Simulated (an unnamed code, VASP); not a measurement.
## ZnSnAs2 in two plane-wave programs

Aim: how closely do two programs agree when they are given the same cell, functional and k mesh? The cell is taken from a series of runs on this material, whose earlier steps may have relaxed, scaled, displaced or heated it; both programs get it as it stands.

Calculated with the unnamed code; plane waves, with VASP 6.6.1 beside it; PBEsol.

## 1. The structure

Symmetry: I-42d, No. 122, tetragonal system. Conventional cell: a = 5.851 Å, b = 5.851 Å, c = 11.702 Å, α = 90.00°, β = 90.00°, γ = 90.00°. Nearest to Zn lie 4 As at 2.49 Å. Nearest to Sn lie 4 As at 2.58 Å. As has 2 Zn at 2.49 Å and 2 Sn at 2.58 Å nearest. Farther neighbours are not listed.

## 2. The unnamed code: relaxation of cell and atoms, PBEsol

The unnamed code runs on its default PAW (the set named soft_2) files.

The relaxed volume is the usual yardstick between codes: in a stiff, nearly cubic crystal its relative difference is about their pressure difference at one cell divided by the bulk modulus.

File input.yaml:

```yaml
crystal:
  lattice:
    - [-2.9255, 2.9255, 5.851]
    - [2.9255, -2.9255, 5.851]
    - [2.9255, 2.9255, -5.851]
  atoms:
    - { symbol: Zn, position: [0.0, 0.0, 0.0] }
    - { symbol: Zn, position: [0.75, 0.25, 0.5] }
    - { symbol: Sn, position: [0.5, 0.5, 0.0] }
    - { symbol: Sn, position: [0.25, 0.75, 0.5] }
    - { symbol: As, position: [0.375, 0.362, 0.487] }
    - { symbol: As, position: [0.638, 0.125, 0.013] }
    - { symbol: As, position: [0.875, 0.888, 0.513] }
    - { symbol: As, position: [0.112, 0.625, 0.987] }
kpoints:
  mp_grid: { grid: [8, 8, 8] }
hamiltonian:
  xc: pbesol
scf:
  occupations: { method: gaussian, width: 0.1 }
output:
  forces: true
  stress: true
  eigenvalues: true
relax:
  adjacent_minimum: "off"
  f_tol: 0.005
  max_steps: 60
  cell: { stress_tol: 0.03 }
```

The run is started by

```console
$ dft run input.yaml --threads 4 --pin off --max-ram 16384MiB --backend cpu --events-out ev --progress --plain --runs-dir out
```

Numbers of over 12 decimals in the logs are rounded to 6 here.

The log of the run:

```text
Engine: dft, aarch64-unknown-linux-gnu
Pseudopotentials: kind: paw
Pseudopotential: Zn, paw, valence charge 12, recommended cutoff 420 eV (normal), Zn.paw
Pseudopotential: Sn, paw, valence charge 14, recommended cutoff 420 eV (normal), Sn.paw
Pseudopotential: As, paw, valence charge 15, recommended cutoff 420 eV (normal), As.paw
Functional definition: PBEsol
  exchange = pbesol_x
  correlation = pbesol_c
Crystal: 8 atoms, lattice volume = 200.304 Å³
Basis set: ecut = 420 eV, 3907 PW (Γ), exchange–correlation on 96×96×96 points (8 copies of the dense FFT grid, shifted against one another)
Bands: 68, of which v1, the nominal top of the filled ones, is band 56 counted from 1 (55 counted from 0)
Symmetry: 8 space group operations
Space group: I-42d (ITA 122), of the structure as read, at distance tolerance 5.9e-5 Å
k-points: 59 of 512 (time reversal used)
Non-local potential: Zn, projectors of the file, l = 0: 2, l = 1: 2, l = 2: 3, l = 3: 1
Non-local potential: Sn, projectors of the file, l = 0: 2, l = 1: 2, l = 2: 2, l = 3: 2
Non-local potential: As, projectors of the file, l = 0: 2, l = 1: 2, l = 2: 3, l = 3: 1
PAW form: soft (Blöchl's): semilocal exchange-correlation on the pseudo side does not see the compensation charge
PAW frozen core: Zn, regenerated for the run's functional, and the local potential with it (the file was generated under x = pbe(κ = 0.804, μ = 0.219515), c = pbe(β = 0.066725))
PAW frozen core: Sn, regenerated for the run's functional, and the local potential with it (the file was generated under x = pbe(κ = 0.804, μ = 0.219515), c = pbe(β = 0.066725))
PAW frozen core: As, regenerated for the run's functional, and the local potential with it (the file was generated under x = pbe(κ = 0.804, μ = 0.219515), c = pbe(β = 0.066725))
PAW one-centre angular grid: Zn, 590 points (default); XC on 64 Gauss nodes
PAW one-centre angular grid: Sn, 590 points (default); XC on 64 Gauss nodes
PAW one-centre angular grid: As, 590 points (default); XC on 64 Gauss nodes
Initial density: superposition of atomic densities (neutral atoms: chi_scale 0, normalization atom), corrected by the library's trained network
Initial wavefunctions: pseudopotential atomic-orbital guess
Functional: x = pbesol(κ = 0.804, μ = 0.123457), c = pbesol(β = 0.046)
SCF iter   1: F=—  HF=-37714.536569 eV  |F-HF|=—  |Δ(HF+E_count)|=         —  Δρ=3.02e-3  dr2=2.13e-2  ethr=1.77e-3  ⟨swp⟩=7.0  Hψ=16352  notcnv=0  defer=10
preconditioner: auto → Resta (q_TF=auto, 2.476 Å⁻¹)  ε∞=3.6  [insulator: Δε(μ)=0.653 eV  Ē_g=13.931 eV  σ=0.100 eV  W_gap=0.72  n_scr=60 (ndim 8)  ℏωp=22.3 eV  f_vac=0.085  D(μ)=0.09/eV (n_scr^D=0)  ε∞_Penn≈3.6]
SCF iter   2: F=—  HF=-37714.527300 eV  |F-HF|=—  |Δ(HF+E_count)|=   9.27e-3  Δρ=1.39e-3  dr2=4.73e-3  ethr=1.90e-5  ⟨swp⟩=2.0  Hψ=6020  notcnv=0  defer=16
SCF iter   3: F=—  HF=-37714.526446 eV  |F-HF|=—  |Δ(HF+E_count)|=   8.54e-4  Δρ=8.96e-4  dr2=1.45e-3  ethr=4.23e-6  ⟨swp⟩=2.0  Hψ=5761  notcnv=0  defer=16
SCF iter   4: F=—  HF=-37714.526170 eV  |F-HF|=—  |Δ(HF+E_count)|=   2.75e-4  Δρ=2.71e-4  dr2=1.82e-4  ethr=1.30e-6  ⟨swp⟩=2.0  Hψ=4933  notcnv=0  defer=16
SCF iter   5: F=—  HF=-37714.526206 eV  |F-HF|=—  |Δ(HF+E_count)|=   3.55e-5  Δρ=1.12e-4  dr2=4.22e-5  ethr=1.62e-7  ⟨swp⟩=2.1  Hψ=5314  notcnv=0  defer=16
SCF iter   6: F=—  HF=-37714.526220 eV  |F-HF|=—  |Δ(HF+E_count)|=   1.46e-5  Δρ=4.25e-5  dr2=3.50e-6  ethr=3.77e-8  ⟨swp⟩=2.0  Hψ=5171  notcnv=0  defer=16
SCF iter   7: F=-37714.526224 eV  HF=-37714.526224 eV  |F-HF|=1.30e-7  |Δ(HF+E_count)|=   3.96e-6  Δρ=7.31e-6  dr2=8.15e-8  ethr=8.93e-11  ⟨swp⟩=8.8  Hψ=20824  notcnv=0
SCF 1 converged in 7 iterations: F = -37714.526224 eV  dr2 = 8.15e-8
  greatest PAW one-centre occupation: 0.999 electrons in one spin orbital (limit 2), on the As atom at site 6 (counted from 0), in its partial waves of l = 2
relax step   1: F+E_penalty+E_count = -37714.52622449 eV  Δ(F+E_penalty+E_count) = +0.000e0 eV  max|allowed force component| = 6.781e-1 eV/Å  Δτ_max = 0.0000 Å  P = +0.517 GPa  Ω = 200.304 Å³  (7 SCF iters, dr2 threshold 1.00e-7 eV, accepted)
[...]
relax step   4: F+E_penalty+E_count = -37714.62613567 eV  Δ(F+E_penalty+E_count) = -1.990e-4 eV  max|allowed force component| = 1.282e-4 eV/Å  Δτ_max = 0.0005 Å  P = +0.004 GPa  Ω = 200.091 Å³  energy of the carried Pulay correction = +5.480e-5 eV  (5 SCF iters, dr2 threshold 2.79e-8 eV, accepted)
[...]
relax step   5: F+E_penalty+E_count = -37714.62607780 eV  Δ(F+E_penalty+E_count) = +5.787e-5 eV  max|allowed force component| = 1.275e-4 eV/Å  Δτ_max = 0.0000 Å  P = +0.004 GPa  Ω = 200.091 Å³  stress off target by 5.33e-3 GPa  SCF on the basis re-selected at this cell (its energy is not comparable with the rows above)  (7 SCF iters)
basis re-selected at this cell: Δ(F+E_penalty+E_count) = +5.787e-5 eV, ΔP = -0.000 GPa vs the last step (what re-selecting the basis moved, of the pressure what is left beyond the Pulay correction that the steps carried, after the strain that the cell walked since its last selection, with what the two solves' SCF thresholds leave and, on support functions, any second-order correction that the steps lacked; it is no m [...]
SCF converged after 7 iterations
Free energy (F): -37714.626078 eV
Harris-Foulkes:  -37714.626078 eV  (|F-HF|=0.00e0)
Internal energy: -37714.625630 eV  (E = F + TS)
E sigma→0 (E₀):  -37714.625854 eV
Entropy (-TS):   -0.000448 eV (-0.056 meV/atom)
Fermi energy:    8.145635 eV
--- Per-component energies (eV) ---
  E_band       = -1246.144394
  E_kinetic    = 1050.729773
  E_local      = -13569.464365  (includes V_loc(G=0)·N_el)
  E_nonlocal   = -1506.511577
  E_hartree    = 6986.203965
  E_xc         = -1343.588435
  E_vxc        = -614.903892  (∫ρ·V_xc dr)
  E_paw        = -18884.916665  (= ΣΔE_a)
  E_vpaw       = -578.401458  (= ΣTr[D̂ρ^β])
  E_aug_tail   = -0.000712  (compensation charges beyond the density's cutoff)
  E_ewald      = -10453.107719
  E_core_change = 6.030104  (= ΣΔE_core)
  E_smearing   = -0.000448  (= −TS)
  E_closure    = -0.000000  (closes the sum)
  Σ components = -37714.626078   (vs F -37714.626078, Δ=0.00e0)
--- Forces (eV/Å), atoms counted from 1 ---
  atom   1  Zn     0.00000000    -0.00000000     0.00000000
  atom   2  Zn     0.00000000     0.00000000    -0.00000000
  atom   3  Sn     0.00000000     0.00000000     0.00000000
  atom   4  Sn     0.00000000    -0.00000000     0.00000000
  atom   5  As    -0.00012751     0.00000000    -0.00000000
  atom   6  As    -0.00000000     0.00012751     0.00000000
  atom   7  As     0.00012751     0.00000000     0.00000000
  atom   8  As    -0.00000000    -0.00012751    -0.00000000
  max |Σ_I F_I| component: 2.34e-17 eV/Å
--- Stress (GPa, compression-positive) ---
        0.003474       0.000000       0.000000
        0.000000       0.003474      -0.000000
       -0.000000      -0.000000       0.005330
  P = ⅓ Tr σ = 0.0041 GPa (0.041 kbar)
--- Band table (eV; the first three rows and the last of 59) ---
  k-point 0: bands = [... 52 lower, 5.5478, 7.9810, 8.0870, 8.0938, 8.0938, 9.2024, 9.3953, 11.1957, ... 8 higher]
  k-point 1: bands = [... 52 lower, 5.7321, 6.5818, 7.7071, 8.0368, 9.1261, 9.3663, 10.1328, 11.1143, ... 8 higher]
  k-point 2: bands = [... 52 lower, 6.1142, 6.2920, 6.8487, 7.8504, 9.5285, 9.6202, 10.7097, 10.9735, ... 8 higher]
  k-point 58: bands = [... 52 lower, 6.3409, 6.3409, 6.6936, 6.6936, 9.1462, 9.1462, 9.2111, 9.2111, ... 8 higher]
--- Relaxed structure (4 steps of the walk, 4 accepted, 1 SCFs on fresh bases) ---
  F+E_penalty+E_count = -37714.62607780 eV   max|allowed force component| = 1.275e-4 eV/Å   (the final SCF, on the basis selected at the relaxed cell)
  cell:  # Å, volume = 200.0913 Å³
    - [-2.919683, 2.919683, 5.868088]
    - [2.919683, -2.919683, 5.868088]
    - [2.919683, 2.919683, -5.868088]
  atoms:
    - { symbol: Zn, position: [0, 0, 0] }
    - { symbol: Zn, position: [0.750000, 0.250000, 0.500000] }
    - { symbol: Sn, position: [0.500000, 0.500000, 0] }
    - { symbol: Sn, position: [0.250000, 0.750000, 0.500000] }
    - { symbol: As, position: [0.375000, 0.349212, 0.474212] }
    - { symbol: As, position: [0.650788, 0.125000, 0.025788] }
    - { symbol: As, position: [0.875000, 0.900788, 0.525788] }
    - { symbol: As, position: [0.099212, 0.625000, 0.974212] }
```

The job ended after 2.2 min (4 threads of Arm Neoverse V1, shared host; peak memory 1 GiB).

The column dr2 measures how far the density is from self-consistency, as an energy; F and HF (Harris–Foulkes) agree once it is small.

(Part 1 of 2 ends here.)

[Lines on the potential files, build, host, timing and source positions are cut from VASP's logs without a mark.]

[Logs are printed without paths, hosts, clocks, repeated set-up lines and the standing remarks that a program may print on its own settings, such as how far it seeks lower states.]

[Hosts, paths, dates, database ids (printed as entryN), source tags and the programs' standing remarks are cut or masked in the printed files.]

[VASP runs that did not converge can be left out without a line of their own.]
